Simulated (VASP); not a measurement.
# AlAs: time-dependent DFT spectra, part 2 of 3

Aim: the absorption of AlAs from time-dependent DFT with and without exact exchange. The cell is of the zinc-blende type, one of the forms listed for this formula. The start is a cell from a database of measured crystal structures.

VASP 6.6.1, plane waves and PAW; the level of theory is named at each step.

So far. Step 3 (Empty bands, functional LDA): WAVECAR now holds 24 bands for 8 electrons. Its independent-particle dielectric tensor has xx, yy, zz = 12.2, 12.2, 12.2 on this mesh, which isn't tested for convergence in mesh or bands and lacks local fields.

## Step 4: Casida equation on LDA

This step: time-dependent LDA, Casida form; plane waves and PAW (As, Al) (VASP 6.6.1).

The Casida equation, in the Tamm-Dancoff approximation (ANTIRES = 0), couples the pairs by a local exchange-correlation kernel; a semilocal kernel is short-ranged. On this coarse mesh the spectra break into peaks of single stars of k points, and those at the smallest gap weigh too much.

The input, INCAR:

```
SYSTEM = AlAs
PREC = Accurate
ENCUT = 300
ISMEAR = 0
SIGMA = 0.01
LREAL = .FALSE.
GGA = CA
NBANDS = 24
ALGO = TDHF
NBANDSO = 4
NBANDSV = 4
OMEGAMAX = 25
NEDOS = 1000
CSHIFT = 0.1
PRECFOCK = Fast
LWAVE = .FALSE.
LCHARG = .FALSE.
ANTIRES = 0
LFXC = .TRUE.
LADDER = .FALSE.
```

The input, POSCAR:

```
AlAs
1.0
    0.0000000000      2.8304000000      2.8304000000
    2.8304000000      0.0000000000      2.8304000000
    2.8304000000      2.8304000000      0.0000000000
As Al
1 1
Direct
    0.7500000000      0.7500000000      0.7500000000
    0.0000000000      0.0000000000      0.0000000000
```

The input, KPOINTS:

```
Automatic mesh
0
Gamma
6 6 6
0 0 0
```

Potentials, in the order of the species: As and Al (PBE family, release 64).

Launch:

```sh
$ mpirun -np 8 vasp_std
```

Output:

```text
[banner, memory and clock lines left out]
running    8 mpi-ranks, on    1 nodes
 distrk:  each k-point on    8 cores,    1 groups
 distr:  one band on    1 cores,    8 groups

 POSCAR found type information on POSCAR AsAl
 POSCAR found :  2 types and       2 ions
|                                                                             |
|           W    W    AA    RRRRR   N    N  II  N    N   GGGG   !!!           |
|           W    W   A  A   R    R  NN   N  II  NN   N  G    G  !!!           |
|           W    W  A    A  R    R  N N  N  II  N N  N  G       !!!           |
|           W WW W  AAAAAA  RRRRR   N  N N  II  N  N N  G  GGG   !            |
|           WW  WW  A    A  R   R   N   NN  II  N   NN  G    G                |
|           W    W  A    A  R    R  N    N  II  N    N   GGGG   !!!           |
|                                                                             |
|     For optimal performance we recommend to set                             |
|       NCORE = 2 up to number-of-cores-per-socket                            |
|     NCORE specifies how many cores store one orbital (NPAR=cpu/NCORE).      |
|     This setting can greatly improve the performance of VASP for DFT.       |
|     The default, NCORE=1 might be grossly inefficient on modern             |
|     multi-core architectures or massively parallel machines. Do your        |
|     Unfortunately you need to use the default for GW and RPA                |
|     calculations (for HF NCORE is supported but not extensively tested      |
|     yet).                                                                   |
|                                                                             |

|                                                                             |
|               ----> ADVICE to this user running VASP <----                  |
|                                                                             |
|     You enforced a specific xc type in the INCAR file but a different       |
|     [... a line on the potential file left out ...]
|     I HOPE YOU KNOW WHAT YOU ARE DOING!                                     |
|                                                                             |

|                                                                             |
|           W    W    AA    RRRRR   N    N  II  N    N   GGGG   !!!           |
|           W    W   A  A   R    R  NN   N  II  NN   N  G    G  !!!           |
|           W    W  A    A  R    R  N N  N  II  N N  N  G       !!!           |
|           W WW W  AAAAAA  RRRRR   N  N N  II  N  N N  G  GGG   !            |
|           WW  WW  A    A  R   R   N   NN  II  N   NN  G    G                |
|           W    W  A    A  R    R  N    N  II  N    N   GGGG   !!!           |
|                                                                             |
|     The default for ENCUTGWSOFT is different in this version of VASP.       |
|     please manually set ENCUTGWSOFT =200 in the INCAR file.                 |
|                                                                             |

 LDA part: xc-table for (Slater(with rela. corr.)+CA(PZ))
 , standard interpolation
 found WAVECAR, reading the header
 POSCAR, INCAR and KPOINTS ok, starting setup
 FFT: planning ... GRIDC
 FFT: planning ... GRID_SOFT
 FFT: planning ... GRID
 reading WAVECAR
 the WAVECAR file was read successfully
 initial charge from wavefunction
 available memory per node:    124.03 GB, setting MAXMEM to    127007

 The Fermi energy was updated, please check that it is located mid-gap
 values below the HOMO (VB) or above the LUMO (CB) will cause erroneous energies
 E-fermi :   4.3396

 the WAVEDER file was read successfully
 responsefunction array rank=     304
 LDA part: xc-table for (Slater(with rela. corr.)+CA(PZ))
 , standard interpolation

 min. memory requirement per mpi rank     61.3 MB, per node    490.1 MB

 Doing            0  frequencies on each core in blocks of            0
 parallelization over k-points
 Using distributed matrix
 Using distributed eigensolver
 allocating two-electron 4 orbital integral table    4    4    4    4
 BSE setting up matrix
 available memory per node:    123.97 GB, setting MAXMEM to    126944
 Calculate matrix elements of the BSE Hamiltonian:
 Workload is divided into blocks of two-electron 4 orbital integrals computed in
  parallel.
 Each block/integral has dimensions  of (   4,   4,   4,   4) orbitals
 Total number of blocks/integrals:                23436
 Number of spins:                                     1
 Number of kpoints:                                 216
 Spin channel:                                        1
  Number of blocks of unoccupied bands:               1
  Number of blocks of occupied bands:                 1
 Number of rows/columns of blocks:                  216

                                                        Time (sec)
               Integrals                 Ranks       Real         CPU
  [         1 -       1728/     23436]     8         0.28        0.00
  [      1729 -       3456/     23436]     8         0.55        0.00
  [      3457 -       5184/     23436]     8         0.81        0.00
  [      5185 -       6912/     23436]     8         1.12        0.00
  [      6913 -       8640/     23436]     8         1.41        0.00
  [      8641 -      10368/     23436]     8         1.67        0.00
  [     10369 -      12096/     23436]     8         1.97        0.00
  [     12097 -      13824/     23436]     8         2.25        0.00
  [     13825 -      15552/     23436]     8         2.51        0.00
  [     15553 -      17280/     23436]     8         2.77        0.00
  [     17281 -      19008/     23436]     8         3.05        0.00
  [     19009 -      20736/     23436]     8         3.29        0.00
  [     20737 -      22464/     23436]     8         3.58        0.00
  [     22465 -      23328/     23436]     8         3.71        0.00
  [     23329 -      23436/     23436]     8         3.75        0.00

 BSE redistributing all elements
 BSE diagonalizing matrix PDSYEVX_ZHEEVX_DESC
 BSE calculating oscillator strength
```

The job ended after 8.6 s (8 MPI ranks of Intel Xeon 6975P-C (Granite Rapids), shared host; peak memory 1.9 GiB; 57 s of CPU time).

From OUTCAR (step 4):

```text
The static configuration has the point symmetry T_d .

 Found     16 irreducible k-points:

   k-points           NKPTS =     16   k-points in BZ     NKDIM =    216   number of bands    NBANDS=     24

   NELECT =       8.0000    total number of electrons

 E-fermi :   4.3396

[... 7 parts as in an earlier step ...]
```

Numbers from this step:

```yaml
lowest_excitation: 1.898 eV
```

The imaginary dielectric function, xx has structure finer than the step of the table below, so its rows give means over 1 eV, whole bins alone (the curve runs from 0 to 25 eV). Peaks (eV: height): 2.9: 34.0, 4.1: 48.7.

From 4 filled and 4 empty bands alone, without any pair above OMEGAMAX = 25 eV, so strength is missing wherever others contribute; lines are broadened by CSHIFT, which also makes the tail under the first line. Imaginary dielectric function, xx against photon energy; means over each step:

| photon energy (eV) | imaginary dielectric function, xx |
| --- | --- |
| 1 | 0.274 |
| 2 | 2.63 |
| 3 | 12.3 |
| 4 | 25.6 |
| 5 | 7.31 |
| 6 | 6.99 |
| 7 | 7.33 |
| 8 | 3.45 |
| 9 | 1.21 |
| 10 | 1.34 |
| 11 | 0.704 |
| 12 | 0.308 |
| 13 | 0.254 |
| 14 | 0.190 |
| 15 | 0.133 |
| 16 | 0.125 |
| 17 | 0.111 |
| 18 | 0.111 |
| 19 | 0.0483 |
| 20 | 0.0121 |
| 21 | 0.00719 |
| 22 | 0.00566 |
| 23 | 0.00473 |

The lowest excitation lies at 1.898 eV, +3 meV against the direct gap of these orbitals. Peak heights aren't converged with the mesh, least of all at the onset.

## Step 5: Random-phase approximation on LDA

This step: RPA spectrum on LDA; plane waves and PAW (As, Al) (VASP 6.6.1).

With the exchange-correlation kernel off, only the local fields remain: the random-phase approximation.

Changes to INCAR since step 4:

```diff
@@ -18,3 +18,3 @@
 ANTIRES = 0
-LFXC = .TRUE.
+LFXC = .FALSE.
 LADDER = .FALSE.
```

POSCAR is that of step 4.

KPOINTS is that of step 4.

Launch:

```sh
$ mpirun -np 8 vasp_std
```

Output:

```text
[banner, memory and clock lines left out]
 LDA part: xc-table for (Slater(with rela. corr.)+CA(PZ))
 , standard interpolation
 found WAVECAR, reading the header
 POSCAR, INCAR and KPOINTS ok, starting setup
 FFT: planning ... GRIDC
 FFT: planning ... GRID_SOFT
 FFT: planning ... GRID
 reading WAVECAR
 the WAVECAR file was read successfully
 initial charge from wavefunction
 available memory per node:    124.83 GB, setting MAXMEM to    127826

 Doing            0  frequencies on each core in blocks of            0
 parallelization over k-points
 Using distributed matrix
 Using distributed eigensolver
 allocating two-electron 4 orbital integral table    4    4    4    4
 BSE setting up matrix
 available memory per node:    124.79 GB, setting MAXMEM to    127780
 Calculate matrix elements of the BSE Hamiltonian:
 Workload is divided into blocks of two-electron 4 orbital integrals computed in
  parallel.
 Each block/integral has dimensions  of (   4,   4,   4,   4) orbitals
 Total number of blocks/integrals:                23436
 Number of spins:                                     1
 Number of kpoints:                                 216
 Spin channel:                                        1
  Number of blocks of unoccupied bands:               1
  Number of blocks of occupied bands:                 1
 Number of rows/columns of blocks:                  216

                                                        Time (sec)
               Integrals                 Ranks       Real         CPU
  [         1 -       1728/     23436]     8         0.27        0.00
  [      1729 -       3456/     23436]     8         0.52        0.00
  [      3457 -       5184/     23436]     8         0.79        0.00
  [      5185 -       6912/     23436]     8         1.06        0.00
  [      6913 -       8640/     23436]     8         1.30        0.00
  [      8641 -      10368/     23436]     8         1.55        0.00
  [     10369 -      12096/     23436]     8         1.81        0.00
  [     12097 -      13824/     23436]     8         2.08        0.00
  [     13825 -      15552/     23436]     8         2.38        0.00
  [     15553 -      17280/     23436]     8         2.63        0.00
  [     17281 -      19008/     23436]     8         2.87        0.00
  [     19009 -      20736/     23436]     8         3.12        0.00
  [     20737 -      22464/     23436]     8         3.38        0.00
  [     22465 -      23328/     23436]     8         3.50        0.00
  [     23329 -      23436/     23436]     8         3.53        0.00

[... 8 parts as in an earlier step ...]
```

Wall time 8 s (8 MPI ranks); peak memory 1.9 GiB; 52 s of CPU time.

From OUTCAR (step 5):

```text
   NELECT =       8.0000    total number of electrons

 E-fermi :   4.3396

[... 8 parts as in an earlier step ...]

[... 2 further parts left out ...]
```

This step gave:

* lowest excitation: 1.900 eV

The imaginary dielectric function, xx has structure finer than the step of the table below, so its rows give means over 0.5 eV, whole bins alone (the curve runs from 0 to 25 eV). Peaks (eV: height): 2.93: 30.0, 4.18: 46.3, 7.18: 10.8.

From 4 filled and 4 empty bands alone, without any pair above OMEGAMAX = 25 eV, so strength is missing wherever others contribute; lines are broadened by CSHIFT, which also makes the tail under the first line. The imaginary dielectric function, xx by photon energy; means over each step:

| photon energy (eV) | imaginary dielectric function, xx |
| --- | --- |
| 0.5 | 0.0858 |
| 1.0 | 0.221 |
| 1.5 | 0.836 |
| 2.0 | 3.43 |
| 2.5 | 3.11 |
| 3.0 | 17.7 |
| 3.5 | 6.55 |
| 4.0 | 31.4 |
| 4.5 | 17.5 |
| 5.0 | 6.47 |
| 5.5 | 7.21 |
| 6.0 | 6.24 |
| 6.5 | 6.87 |
| 7.0 | 8.69 |
| 7.5 | 6.27 |
| 8.0 | 4.57 |
| 8.5 | 2.35 |
| 9.0 | 1.47 |
| 9.5 | 1.47 |
| 10.0 | 2.13 |
| 10.5 | 1.40 |
| 11.0 | 1.07 |
| 11.5 | 0.460 |
| 12.0 | 0.335 |
| 12.5 | 0.708 |
| 13.0 | 0.330 |
| 13.5 | 0.174 |
| 14.0 | 0.325 |
| 14.5 | 0.127 |
| 15.0 | 0.168 |
| 15.5 | 0.177 |
| 16.0 | 0.147 |
| 16.5 | 0.160 |
| 17.0 | 0.139 |
| 17.5 | 0.152 |
| 18.0 | 0.130 |
| 18.5 | 0.207 |
| 19.0 | 0.0833 |
| 19.5 | 0.0179 |
| 20.0 | 0.0174 |
| 20.5 | 0.0117 |
| 21.0 | 0.00827 |
| 21.5 | 0.00716 |
| 22.0 | 0.00638 |
| 22.5 | 0.00575 |
| 23.0 | 0.00524 |
| 23.5 | 0.00481 |
| 24.0 | 0.00443 |

The lowest excitation lies at 1.900 eV, +5 meV against the direct gap of these orbitals. Peak heights aren't converged with the mesh, least of all at the onset.

## Step 6: Orbitals for ground state at HSE06

This step: LDA; plane waves and PAW (As, Al) (VASP 6.6.1).

A hybrid converges faster from good orbitals, so a cheap LDA run writes WAVECAR first.

The input, INCAR:

```
SYSTEM = AlAs
PREC = Accurate
ENCUT = 300
EDIFF = 1E-05
NELM = 100
ISMEAR = 0
SIGMA = 0.01
LREAL = .FALSE.
ALGO = Normal
GGA = CA
NBANDS = 10
LORBIT = 11
LWAVE = .TRUE.
LCHARG = .FALSE.
KPAR = 8
```

POSCAR is that of step 5.

KPOINTS is that of step 5.

Launch:

```sh
$ mpirun -np 8 vasp_std
```

Output:

```text
[banner, memory and clock lines left out]
running    8 mpi-ranks, on    1 nodes
 distrk:  each k-point on    1 cores,    8 groups
 distr:  one band on    1 cores,    1 groups

 POSCAR found type information on POSCAR AsAl
 POSCAR found :  2 types and       2 ions
 [... a notice as in an earlier step ...]

 [... a notice as in an earlier step ...]

 LDA part: xc-table for (Slater(with rela. corr.)+CA(PZ))
 , standard interpolation
 POSCAR, INCAR and KPOINTS ok, starting setup
 FFT: planning ... GRIDC
 FFT: planning ... GRID_SOFT
 FFT: planning ... GRID
 WAVECAR not read
 entering main loop
       N       E                     dE             d eps       ncg     rms          rms(c)
[... 10 cycles as in an earlier step ...]
DAV:  11    -0.104913826033E+02   -0.10790E-05   -0.28985E-06   174   0.892E-03
   1 F= -.10491383E+02 E0= -.10491383E+02  d E =-.129308E-38
 writing wavefunctions
```

Elapsed: 1.2 s, on 8 MPI ranks; peak memory 0.9 GiB; 3.9 s of CPU time.

From OUTCAR (step 6):

```text
   NELECT =       8.0000    total number of electrons

 E-fermi :   3.7650

 k-point     1 :       0.0000    0.0000    0.0000
  band No.  band energies     occupation
      1      -8.2234      2.00000
      2       3.6755      2.00000
      3       3.6755      2.00000
      4       3.6755      2.00000
      5       5.5705      0.00000
      6       7.9191      0.00000
      7       7.9191      0.00000
      8       7.9191      0.00000
      9      12.3001      0.00000
    ...

  Total       -0.1714589     -0.1714589     -0.1714589     -0.0000000      0.0000000     -0.0000000
  in kB       -6.0575508     -6.0575508     -6.0575508     -0.0000000      0.0000000     -0.0000000
  external PRESSURE =      -6.0575508 kB  Pullay stress =       0.0000000 kB

 POSITION                                       TOTAL-FORCE (eV/Angst)
 -----------------------------------------------------------------------------------
      4.24560      4.24560      4.24560         0.000000     -0.000000     -0.000000
      0.00000      0.00000      0.00000        -0.000000      0.000000      0.000000
 -----------------------------------------------------------------------------------
    total drift:                               -0.000000     -0.000000     -0.000000

  FREE ENERGIE OF THE ION-ELECTRON SYSTEM (eV)
  ---------------------------------------------------
  free  energy   TOTEN  =       -10.4913826033 eV

  energy  without entropy=      -10.4913826033  energy(sigma->0) =      -10.49138260

[... 9 parts as in an earlier step ...]

[... 8 further parts left out ...]
```

Numbers from this step:

```yaml
pressure: -0.6058 GPa
gap_on_the_k_mesh: 1.328 eV
```

The run ends at a pressure of -0.61 GPa.

## Step 7: Ground state at HSE06

This step: HSE06; plane waves and PAW (As, Al) (VASP 6.6.1).

The orbitals come from a self-consistent HSE06 run. EDIFF is tight for accurate orbitals, and a narrow smearing avoids fractional occupations.

The input, INCAR:

```
SYSTEM = AlAs
PREC = Accurate
ENCUT = 300
EDIFF = 1E-08
NELM = 100
ISMEAR = 0
SIGMA = 0.01
LREAL = .FALSE.
ALGO = Normal
LHFCALC = .TRUE.
AEXX = 0.25
GGA = PE
HFSCREEN = 0.2
LASPH = .TRUE.
NBANDS = 10
PRECFOCK = Fast
LORBIT = 11
LWAVE = .TRUE.
LCHARG = .FALSE.
KPAR = 8
```

POSCAR is that of step 6.

KPOINTS is that of step 6.

The run starts from files that an earlier step left in the folder.

Launch:

```sh
$ mpirun -np 8 vasp_std
```

Output:

```text
[banner, memory and clock lines left out]
running    8 mpi-ranks, on    1 nodes
 distrk:  each k-point on    1 cores,    8 groups
 distr:  one band on    1 cores,    1 groups

 POSCAR found type information on POSCAR AsAl
 POSCAR found :  2 types and       2 ions
 [... a notice as in an earlier step ...]

 LDA part: xc-table for (Slater+PW92), standard interpolation
 found WAVECAR, reading the header
 POSCAR, INCAR and KPOINTS ok, starting setup
 FFT: planning ... GRIDC
 FFT: planning ... GRID_SOFT
 FFT: planning ... GRID
 reading WAVECAR
 the WAVECAR file was read successfully
 initial charge from wavefunction
 entering main loop
       N       E                     dE             d eps       ncg     rms          rms(c)
DAV:   1    -0.109880060044E+02   -0.10988E+02   -0.11329E+00   410   0.574E+00    0.939E+00
DAV:   2    -0.109937811850E+02   -0.57752E-02   -0.10686E-02   362   0.594E-01    0.613E+00
DAV:   3    -0.109921930125E+02    0.15882E-02   -0.65467E-04   354   0.159E-01    0.366E+00
DAV:   4    -0.109915927541E+02    0.60026E-03   -0.17851E-04   342   0.765E-02    0.213E+00
DAV:   5    -0.109913847367E+02    0.20802E-03   -0.65988E-05   354   0.464E-02    0.123E+00
DAV:   6    -0.109913158618E+02    0.68875E-04   -0.22758E-05   374   0.280E-02    0.698E-01
DAV:   7    -0.109912943887E+02    0.21473E-04   -0.75787E-06   368   0.167E-02    0.399E-01
DAV:   8    -0.109912871889E+02    0.71998E-05   -0.28973E-06   378   0.105E-02    0.225E-01
DAV:   9    -0.109912856125E+02    0.15764E-05   -0.10244E-06   382   0.640E-03    0.128E-01
DAV:  10    -0.109912851525E+02    0.46001E-06   -0.42781E-07   372   0.418E-03    0.716E-02
DAV:  11    -0.109912853307E+02   -0.17823E-06   -0.17898E-07   380   0.270E-03    0.391E-02
DAV:  12    -0.109912855583E+02   -0.22756E-06   -0.68181E-08   372   0.173E-03    0.219E-02
DAV:  13    -0.109912857054E+02   -0.14707E-06   -0.28183E-08   372   0.114E-03    0.127E-02
DAV:  14    -0.109912857828E+02   -0.77441E-07   -0.12565E-08   346   0.779E-04    0.749E-03
DAV:  15    -0.109912858285E+02   -0.45723E-07   -0.56742E-09   320   0.540E-04    0.432E-03
DAV:  16    -0.109912858547E+02   -0.26133E-07   -0.25812E-09   208   0.387E-04    0.242E-03
DAV:  17    -0.109912858674E+02   -0.12727E-07   -0.12781E-09   170   0.298E-04    0.132E-03
DAV:  18    -0.109912858741E+02   -0.66636E-08   -0.58146E-10   170   0.221E-04
   1 F= -.10991286E+02 E0= -.10991286E+02  d E =-.214214E-44
 writing wavefunctions
```

Elapsed: 21 s, on 8 MPI ranks; peak memory 1.7 GiB.

OUTCAR, selected parts (step 7):

```text
   k-points           NKPTS =     16   k-points in BZ     NKDIM =    216   number of bands    NBANDS=     10

   NELECT =       8.0000    total number of electrons

  exchange ACFDT corr.  =         0.00000000  see jH, gK, PRB 81, 115126

 E-fermi :   3.5185

 k-point     1 :       0.0000    0.0000    0.0000
  band No.  band energies     occupation
      1      -9.6688      2.00000
      2       3.4218      2.00000
      3       3.4218      2.00000
      4       3.4218      2.00000
      5       6.3683      0.00000
      6       8.5873      0.00000
      7       8.5873      0.00000
      8       8.5873      0.00000
      9      13.3263      0.00000
    ...

 POSITION                                       TOTAL-FORCE (eV/Angst)
 -----------------------------------------------------------------------------------
      4.24560      4.24560      4.24560        -0.000000     -0.000000     -0.000000
      0.00000      0.00000      0.00000         0.000000      0.000000      0.000000
 -----------------------------------------------------------------------------------
    total drift:                                0.000001      0.000002      0.000002

  FREE ENERGIE OF THE ION-ELECTRON SYSTEM (eV)
  ---------------------------------------------------
  free  energy   TOTEN  =       -10.9912858741 eV

  energy  without entropy=      -10.9912858741  energy(sigma->0) =      -10.99128587

[... 7 parts as in an earlier step ...]

[... 9 further parts left out ...]
```

The PAW data sets were made with PBE, which is usual practice but a small mismatch for other functionals.

This step gave:

```yaml
free_energy_toten: -10.99 eV
fermi_energy: 3.518 eV
gap_on_the_k_mesh: 2.104 eV
least_direct_gap_on_the_k_mesh: 2.946 eV
```

(Part 2 of 3 ends here.)

[Lines on the potential files, build, host, timing and source positions are cut from VASP's logs without a mark.]

[Logs are printed without paths, hosts, clocks, repeated set-up lines and the standing remarks that a program may print on its own settings, such as how far it seeks lower states.]

[Hosts, paths, dates, database ids (printed as entryN), source tags and the programs' standing remarks are cut or masked in the printed files.]

[Pressures printed for these runs are not shown converged in the cutoff: they can be off by several GPa and have the wrong sign.]

[In band tables of VASP the shares of atoms and orbitals are scaled to a sum of 1 inside the atoms' spheres.]
